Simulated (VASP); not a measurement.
# KNaCl2 (R-3m) in VASP: a series of runs, part 2 of 2

VASP 6.6.1.

### 5 Single point, PBEsol (strain +0.030 along x and y, +0.015 along z)

INCAR reads:

```
SYSTEM = KNaCl2
ALGO     = Normal         ! electronic algorithm
EDIFF    = 1E-6           ! SCF threshold, eV
ENCUT    = 520            ! plane-wave cutoff, eV
GGA      = PS             ! functional
ISIF     = 2              ! what is computed and relaxed
ISMEAR   = 0              ! smearing method
LASPH    = .True.         ! aspherical terms in the spheres
LCHARG   = .True.         ! write CHGCAR
LELF     = .True.         ! ELF
LREAL    = .False.        ! projectors in reciprocal space
LVHAR    = .True.       
LWAVE    = .False.        ! write WAVECAR
NBANDS   = 23             ! bands
NELM     = 100            ! most SCF steps
PREC     = Accurate       ! precision mode
SIGMA    = 0.05           ! smearing width, eV
```

KPOINTS reads:

```
k-points
0
Gamma
  6 6 6
  0 0 0
```

POSCAR reads:

```
KNaCl2
1.0
    2.1489100624      1.2406738030      7.0537312446
   -2.1489100624      1.2406738030      7.0537312446
    0.0000000000     -2.4813476060      7.0537312446
K Na Cl
1 1 2
Direct
    0.5000000000      0.5000000000      0.5000000000
    0.0000000000      0.0000000000      0.0000000000
    0.7404658000      0.7404658000      0.7404658000
    0.2595342000      0.2595342000      0.2595342000
```

Potentials or basis: VASP PAW PBE potentials, release 64 (K_sv, Na_pv, Cl).

Run with:

```sh
cat potpaw_PBE.64/K_sv/POTCAR potpaw_PBE.64/Na_pv/POTCAR potpaw_PBE.64/Cl/POTCAR > POTCAR
mpirun -np 1 vasp_std > vasp.out
```

OUTCAR:

```text
SYSTEM = KNaCl2
   EDIFF = 1E-6
   ENCUT = 520
   GGA = PS
   ISIF = 2
   ISMEAR = 0
   LASPH = .True.
   LREAL = .False.
   NELM = 100
   PREC = Accurate

 ion  position               nearest neighbor table
   1  0.500  0.500  0.500-   4 3.17   4 3.17   3 3.17   3 3.17   4 3.17   3 3.17
   2  0.000  0.000  0.000-
   3  0.740  0.740  0.740-   1 3.17   1 3.17   1 3.17
   4  0.260  0.260  0.260-   1 3.17   1 3.17   1 3.17

  LATTYP: Found a trigonal (rhomboedric) cell.
[... 822 lines left out ...]
  FORCE on cell =-STRESS in cart. coord.  units (eV):
  Direction    XX          YY          ZZ          XY          YZ          ZX
  --------------------------------------------------------------------------------------
  -------------------------------------------------------------------------------------
  Total       -1.0457479     -1.0457479     -1.0321893     -0.0000000      0.0000000      0.0000000
  in kB      -14.8488072    -14.8488072    -14.6562851     -0.0000000      0.0000000      0.0000000
  external PRESSURE =     -14.7846332 kB  Pullay stress =       0.0000000 kB

 VOLUME and BASIS-vectors are now :
 -----------------------------------------------------------------------------
  energy-cutoff  :      520.00
  volume of cell :      112.84
      direct lattice vectors                 reciprocal lattice vectors
     2.148910062  1.240673803  7.053731245     0.232676094  0.134335606  0.047256313
    -2.148910062  1.240673803  7.053731245    -0.232676094  0.134335606  0.047256313
     0.000000000 -2.481347606  7.053731245     0.000000000 -0.268671211  0.047256313

 POSITION                                       TOTAL-FORCE (eV/Angst)
 -----------------------------------------------------------------------------------
      0.00000      0.00000     10.58060         0.000000      0.000000      0.000000
      0.00000      0.00000      0.00000         0.000000      0.000000      0.000000
      0.00000      0.00000     15.66914         0.000000      0.000000      0.072614
      0.00000      0.00000      5.49205         0.000000     -0.000000     -0.072614
 -----------------------------------------------------------------------------------
    total drift:                                0.000000      0.000000      0.000000

  FREE ENERGIE OF THE ION-ELECTRON SYSTEM (eV)
  ---------------------------------------------------
  free  energy   TOTEN  =       -13.9144615514 eV

  energy  without entropy=      -13.9144615514  energy(sigma->0) =      -13.91446155
```

stdout:

```text
POSCAR found type information on POSCAR K NaCl
 POSCAR found :  3 types and       4 ions
 scaLAPACK will be used
 -----------------------------------------------------------------------------
|                                                                             |
|                                                                             |
|     You enforced a specific xc type in the INCAR file but a different       |
|     I HOPE YOU KNOW WHAT YOU ARE DOING!                                     |
|                                                                             |
 -----------------------------------------------------------------------------

 LDA part: xc-table for (Slater+PW92), standard interpolation
 POSCAR, INCAR and KPOINTS ok, starting setup
 FFT: planning ... GRIDC
 FFT: planning ... GRID_SOFT
 FFT: planning ... GRID
 WAVECAR not read
 entering main loop
```

Run time: 2.3 min. Hardware: 1 thread of Intel Xeon Platinum 8488C (Sapphire Rapids), shared host; peak memory 0.46 GiB.

What came out:

- Free energy: -13.9145 eV
- Pressure: -1.5 GPa
- Largest force: 0.073 eV/Å
- Band gap on the k mesh: 4.69 eV, direct

Forces on the atoms (eV/Å):
```
K    0.000  0.000  0.000
Na   0.000  0.000  0.000
Cl   0.000  0.000  0.073
Cl   0.000  0.000 -0.073
```

Levels at points of the mesh, in eV from the valence-band top:
| k point | band 11 | band 12 | band 13 | band 14 | band 15 | band 16 | band 17 | band 18 | band 19 | band 20 |
| --- | --- | --- | --- | --- | --- | --- | --- | --- | --- | --- |
| (0.00, 0.00, 0.00) | -0.31 | -0.31 | -0.03 | -0.03 | 0.00 | 4.69 | 7.05 | 7.87 | 8.83 | 8.83 |
| (0.50, 0.00, 0.00) | -1.14 | -0.62 | -0.50 | -0.33 | -0.21 | 6.97 | 7.65 | 7.98 | 8.97 | 9.37 |
| (0.50, 0.50, 0.00) | -1.09 | -0.44 | -0.36 | -0.30 | -0.28 | 6.70 | 7.13 | 7.59 | 9.23 | 10.08 |
| (0.50, 0.50, 0.50) | -0.58 | -0.19 | -0.19 | -0.16 | -0.16 | 6.01 | 6.01 | 7.46 | 9.02 | 9.02 |

Caveat: the cell differs from its parent crystal (strain +0.030 along x and y, +0.015 along z); the PAW data sets were made with another functional, which shifts forces and pressure a little. A k mesh can miss the band edges.

### 6 Single point, PBEsol (strain +0.030 along x and y, +0.030 along z)

INCAR reads:

```
SYSTEM = KNaCl2
PREC = Accurate
ENCUT = 520
EDIFF = 1E-6
ISMEAR = 0
SIGMA = 0.05
LREAL = .FALSE.
LASPH = .TRUE.
NELM = 100
ALGO = Normal
ISIF = 2
LWAVE = .FALSE.
LCHARG = .TRUE.
GGA = PS
LELF = .TRUE.
LVHAR = .TRUE.
NBANDS = 23
```

KPOINTS reads:

```
regular mesh
0
G
  6 6 6
  0 0 0
```

POSCAR reads:

```
KNaCl2
1.0
    2.1489100624      1.2406738030      7.1579735782
   -2.1489100624      1.2406738030      7.1579735782
    0.0000000000     -2.4813476060      7.1579735782
K Na Cl
1 1 2
Direct
    0.5000000000      0.5000000000      0.5000000000
    0.0000000000      0.0000000000      0.0000000000
    0.7404658000      0.7404658000      0.7404658000
    0.2595342000      0.2595342000      0.2595342000
```

Potentials or basis: VASP PAW PBE potentials, release 64 (K_sv, Na_pv, Cl).

Run with:

```sh
cat potpaw_PBE.64/K_sv/POTCAR potpaw_PBE.64/Na_pv/POTCAR potpaw_PBE.64/Cl/POTCAR > POTCAR
mpirun -np 1 vasp_std > vasp.out
```

Wall time 2.7 min (1 thread of Intel Xeon Platinum 8488C (Sapphire Rapids), shared host); peak memory 0.46 GiB.

The run converged. Its results:

```yaml
Free_energy: -13.8976 eV
Pressure: -1.7 GPa
Largest_force: 0.081 eV/Å
Band_gap_on_the_k_mesh: 4.67 eV, direct
```

Forces in eV/Å, atoms in the order of the input:
```
K    0.000  0.000  0.000
Na   0.000  0.000  0.000
Cl   0.000  0.000  0.081
Cl   0.000  0.000 -0.081
```

Stress tensor (GPa, compression positive):
```
-1.60  0.00  0.00
 0.00 -1.60  0.00
 0.00  0.00 -1.87
```

Levels at points of the mesh, in eV from the valence-band top:
```csv
k point,band 11,band 12,band 13,band 14,band 15,band 16,band 17,band 18,band 19,band 20
"(0.00, 0.00, 0.00)",-0.25,-0.25,0.00,0.00,0.00,4.67,7.05,7.79,8.86,8.86
"(0.50, 0.00, 0.00)",-1.10,-0.59,-0.45,-0.32,-0.18,6.97,7.65,7.92,8.89,9.34
"(0.50, 0.50, 0.00)",-1.05,-0.39,-0.35,-0.29,-0.24,6.72,7.11,7.56,9.22,10.01
"(0.50, 0.50, 0.50)",-0.56,-0.15,-0.15,-0.11,-0.11,5.96,5.97,7.44,9.04,9.04
```

Caveat: the cell differs from its parent crystal (strain +0.030 along x and y, +0.030 along z); the PAW data sets were made with another functional, which shifts forces and pressure a little.

### 7 Overview

| cell | gap on the mesh (eV) | pressure (GPa) | largest force (eV/Å) |
| --- | --- | --- | --- |
| a = 7.367 Å, angles 33.4°, 4 atoms | 4.83 | -0.8 | 0.06 |
| a = 7.281 Å, angles 34.3°, 4 atoms | 4.74 | -1.0 | 0.06 |
| a = 7.379 Å, angles 33.9°, 4 atoms | 4.72 | -1.2 | 0.06 |
| a = 7.477 Å, angles 33.4°, 4 atoms | 4.69 | -1.5 | 0.07 |
| a = 7.576 Å, angles 33.0°, 4 atoms | 4.67 | -1.7 | 0.08 |

Alike in all rows: task single point; level PBEsol; potentials or basis VASP PAW PBE potentials, release 64 (K_sv, Na_pv, Cl); no spin polarisation; k mesh 6 × 6 × 6; cutoff (eV) 520; smearing gaussian 0.05 eV.

Caveats: the PAW data sets were made with another functional, which shifts forces and pressure a little.

Absolute energies hang on the potentials; compare differences alone.
